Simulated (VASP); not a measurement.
# Al2Zn (P-3m1) in VASP: notebook

The runs below take Al2Zn through single point, with PBEsol.

Everything below comes from runs of VASP 6.6.1. Logs are shortened: lines on timing, memory, paths and dates and some standing lists are left out, and cuts for length are marked.

## Step 1: The cell of the first run

Symmetry: P-3m1, No. 164, trigonal system. Conventional cell: a = 2.746 Å, b = 2.746 Å, c = 6.017 Å, α = 90.00°, β = 90.00°, γ = 120.00°. Al (site symmetry 3m) has 3 Zn at 2.54 Å and 9 Al at 2.60 to 2.75 Å within 3.3 Å. Zn (site symmetry -3m) has 6 Al at 2.54 Å and 6 Zn at 2.75 Å within 3.3 Å.

## Step 2: Single point, PBEsol (13.10 Å³/atom)

Contents of INCAR:

```
SYSTEM = Al2Zn
  ALGO = Normal
  EDIFF = 1E-7
  ENCUT = 520
  GGA = PS
  ISIF = 2
  ISMEAR = 0
  LASPH = .True.
  LCHARG = .False.
  LREAL = .False.
  LWAVE = .False.
  NBANDS = 16
  NELM = 100
  PREC = Accurate
  SIGMA = 0.15
```

Contents of KPOINTS:

```
k-points
0
Gamma
  18 18 6
  0 0 0
```

Contents of POSCAR:

```
Al2Zn
1.0
    2.7458300812      0.0000000000      0.0000000000
   -1.3729150406      2.3779586048      0.0000000000
    0.0000000000      0.0000000000      6.0174866231
Al Zn
2 1
Direct
    0.3333333333      0.6666666667      0.3290843613
    0.6666666667      0.3333333333      0.6709156387
    0.0000000000      0.0000000000      0.0000000000
```

Potentials or basis: VASP PAW PBE potentials, release 64 (Al, Zn).

The run is started by

```sh
> cat potpaw_PBE.64/Al/POTCAR potpaw_PBE.64/Zn/POTCAR > POTCAR
> mpirun -np 1 vasp_std > vasp.out
```

OUTCAR:

```text
SYSTEM = Al2Zn
   EDIFF = 1E-7
   ENCUT = 520
   GGA = PS
   ISIF = 2
   ISMEAR = 0
   LASPH = .True.
   LREAL = .False.
   NELM = 100
   PREC = Accurate

 ion  position               nearest neighbor table
   1  0.333  0.667  0.329-   3 2.54   3 2.54   3 2.54   2 2.60   2 2.60   2 2.60
   2  0.667  0.333  0.671-   3 2.54   3 2.54   3 2.54   1 2.60   1 2.60   1 2.60
   3  0.000  0.000  0.000-   1 2.54   2 2.54   2 2.54   1 2.54   2 2.54   1 2.54

  LATTYP: Found a hexagonal cell.
 ALAT       =     2.7458300812
 C/A-ratio  =     2.1915000001

  Lattice vectors:

 A1 = (   2.7458300812,   0.0000000000,   0.0000000000)
 A2 = (  -1.3729150406,   2.3779586048,   0.0000000000)
 A3 = (   0.0000000000,   0.0000000000,   6.0174866231)

Analysis of symmetry for initial positions (statically):
=====================================================================
 Subroutine PRICEL returns:
 Original cell was already a primitive cell.

 Routine SETGRP: Setting up the symmetry group for a
 hexagonal supercell.

 Subroutine GETGRP returns: Found 12 space group operations
 (whereof 12 operations were pure point group operations)
 out of a pool of 24 trial point group operations.

The static configuration has the point symmetry D_3d.

Analysis of symmetry for dynamics (positions and initial velocities):
=====================================================================
 Subroutine PRICEL returns:
 Original cell was already a primitive cell.

 Routine SETGRP: Setting up the symmetry group for a
 hexagonal supercell.

 Subroutine GETGRP returns: Found 12 space group operations
 (whereof 12 operations were pure point group operations)
 out of a pool of 24 trial point group operations.

The dynamic configuration has the point symmetry D_3d.

 Subroutine INISYM returns: Found 12 space group operations
 (whereof 12 operations are pure point group operations),
 and found     1 'primitive' translations

----------------------------------------------------------------------------------------

                                     Primitive cell

  volume of cell :      39.2910

  direct lattice vectors                    reciprocal lattice vectors
     2.745830081  0.000000000  0.000000000     0.364188595  0.210264383  0.000000000
    -1.372915041  2.377958605  0.000000000     0.000000000  0.420528767  0.000000000
[... 86 lines left out ...]
   NELM   =    100;   NELMIN=  2; NELMDL= -5     # of ELM steps
   EDIFF  = 0.1E-06   stopping-criterion for ELM
   LREAL  =      F    real-space projection
   EDIFFG = 0.1E-05   stopping-criterion for IOM
   NSW    =      0    number of steps for IOM
   IBRION =     -1    ionic relax: 0-MD 1-quasi-New 2-CG
   NFREE  =      0    steps in history (QN), initial steepest desc. (CG)
   ISIF   =      2    stress and relaxation
   ISYM   =      2    0-nonsym 1-usesym 2-fastsym
   POTIM  = 0.5000    time-step for ionic-motion
   TEBEG  =    0.0;   TEEND  =   0.0 temperature during run
   PSTRESS=    0.0 pullay stress
   NELECT =      18.0000    total number of electrons
   NUPDOWN=      -1.0000    fix difference up-down
   EMIN   =  10.00;   EMAX   =-10.00  energy-range for DOS
   EFERMI =   0.00;   METHOD = LEGACY
   ISMEAR =     0;   SIGMA  =   0.15  broadening in eV -4-tet -1-fermi 0-gaus
   EFERMI_NEDOS =   21; number of points for ismear=-14 and -15
   IALGO  =     38    algorithm
   IMIX   =      4    mixing-type and parameters
     AMIX     =   0.40;   BMIX     =  1.00
     AMIX_MAG =   1.60;   BMIX_MAG =  1.00
  volume/ion in A,a.u.               =      13.10        88.38
  Fermi-wavevector in a.u.,A,eV,Ry     =   1.262025  2.384882 21.670097  1.592707
  Thomas-Fermi vector in A             =   2.395454
   LORBIT       =      0    0 simple, 1 ext, 2 COOP (PROOUT), +10 PAW based schemes
   GGA     = PS    functional components
   LHFCALC =     F    Hartree Fock is set to
   AEXX    =    0.0000 exact exchange contribution
   IVDW    =     0    specifies the selected vdW correction
   LEPSILON=     F    determine dielectric tensor
   LRPA    =     F    only Hartree local field effects (RPA)
 non-spin polarized calculation
 Gauss-broadening in eV      SIGMA  =   0.15
  energy-cutoff  :      520.00
  volume of cell :       39.29
 maximum number of plane-waves:      1076
   NGX = 11   NGY = 11   NGZ = 23

 number of electron      18.0000012 magnetization

 Free energy of the ion-electron system (eV)
  ---------------------------------------------------
  ext. energy  EPLUGINS =         0.00000000
  ---------------------------------------------------
  free energy    TOTEN  =        -9.19056877 eV

  energy without entropy =       -9.17953783  energy(sigma->0) =       -9.18505330

 E-fermi :   8.5013     XC(G=0): -11.5902

 val. band max:        8.4840072332   @ k =   0.2222   0.2222   0.5000
 cond. band min:       8.5304510051   @ k =   0.3889   0.1111   0.0000
 fundamental gap:      0.0464437720
 Fermi energy:         8.5012525530

 k-point     1 :       0.0000    0.0000    0.0000
  band No.  band energies     occupation
      1      -4.0374      2.00000
      2      -0.7158      2.00000
      3       0.0198      2.00000
      4       0.2458      2.00000
      5       0.2458      2.00000
      6       0.5587      2.00000
[... 433 lines left out ...]
      3       0.0942      2.00000
      4       0.3521      2.00000
      5       0.7073      2.00000
      6       1.9029      2.00000
[... 8 lines left out ...]
     15      17.1853      0.00000
     16      17.7376      0.00000

 [... further k-points ...]

------------------------ aborting loop because EDIFF is reached ----------------------------------------

  FORCE on cell =-STRESS in cart. coord.  units (eV):
  Direction    XX          YY          ZZ          XY          YZ          ZX
  --------------------------------------------------------------------------------------
  -------------------------------------------------------------------------------------
  Total        4.8936371      4.8936371      7.4019696      0.0000000      0.0000000      0.0000000
  in kB      199.5488638    199.5488638    301.8316633      0.0000000      0.0000000      0.0000000
  external PRESSURE =     233.6431303 kB  Pullay stress =       0.0000000 kB

 VOLUME and BASIS-vectors are now :
 -----------------------------------------------------------------------------
  energy-cutoff  :      520.00
  volume of cell :       39.29
      direct lattice vectors                 reciprocal lattice vectors
     2.745830081  0.000000000  0.000000000     0.364188595  0.210264383  0.000000000
    -1.372915041  2.377958605  0.000000000     0.000000000  0.420528767  0.000000000
     0.000000000  0.000000000  6.017486623     0.000000000  0.000000000  0.166182339

 POSITION                                       TOTAL-FORCE (eV/Angst)
 -----------------------------------------------------------------------------------
     -0.00000      1.58531      1.98026         0.000000      0.000000     -0.072917
      1.37292      0.79265      4.03723        -0.000000     -0.000000      0.072917
      0.00000      0.00000      0.00000        -0.000000      0.000000      0.000000
 -----------------------------------------------------------------------------------
    total drift:                                0.000000      0.000000     -0.000000

  FREE ENERGIE OF THE ION-ELECTRON SYSTEM (eV)
  ---------------------------------------------------
  free  energy   TOTEN  =        -9.1905687652 eV

  energy  without entropy=       -9.1795378255  energy(sigma->0) =       -9.18505330
```

OSZICAR:

```text
N       E                     dE             d eps       ncg     rms          rms(c)
DAV:   1     0.583387332987E+02    0.58339E+02   -0.84694E+03  6512   0.130E+03
DAV:   2    -0.780118360348E+01   -0.66140E+02   -0.62640E+02  7104   0.229E+02
DAV:   3    -0.101541212114E+02   -0.23529E+01   -0.23400E+01  8352   0.418E+01
DAV:   4    -0.101791780378E+02   -0.25057E-01   -0.25053E-01  7824   0.407E+00
DAV:   5    -0.101797230493E+02   -0.54501E-03   -0.54501E-03  8496   0.629E-01    0.596E+00
DAV:   6    -0.936239310678E+01    0.81733E+00   -0.57383E+00  8240   0.664E+01    0.545E+00
DAV:   7    -0.921471789356E+01    0.14768E+00   -0.59922E-01  8000   0.178E+01    0.231E+00
DAV:   8    -0.919377412825E+01    0.20944E-01   -0.43710E-02  8352   0.315E+00    0.476E-01
DAV:   9    -0.919077010196E+01    0.30040E-02   -0.99504E-03  8360   0.290E+00    0.118E-01
DAV:  10    -0.919056821859E+01    0.20188E-03   -0.97613E-04  8384   0.765E-01    0.723E-02
DAV:  11    -0.919056939037E+01   -0.11718E-05   -0.69161E-05  9400   0.921E-02    0.261E-02
DAV:  12    -0.919056872419E+01    0.66618E-06   -0.16749E-06  9896   0.174E-02    0.282E-03
DAV:  13    -0.919056876523E+01   -0.41036E-07   -0.10788E-07  5416   0.492E-03
   1 F= -.91905688E+01 E0= -.91850533E+01  d E =-.110309E-01
```

Run time: 68 s. Hardware: 1 thread of AMD EPYC 7R13 (Zen 3), shared host; peak memory 0.22 GiB.

What came out:

```yaml
Free_energy: -9.1906 eV
Pressure: 23.4 GPa
Largest_force: 0.073 eV/Å
Band_gap_on_the_k_mesh: zero (bands 9 and 10 overlap by 5.43 eV)
```

Forces on the atoms (eV/Å):
```
Al   0.000  0.000 -0.073
Al   0.000  0.000  0.073
Zn   0.000  0.000  0.000
```

Caveat: the stress differs along the axes, from 20 to 30 GPa; the PAW data sets were made with another functional, which shifts forces and pressure a little.

(Continued in part 2 of 2.)

The gap in the log of VASP goes by the Fermi energy; the results here count the filled bands.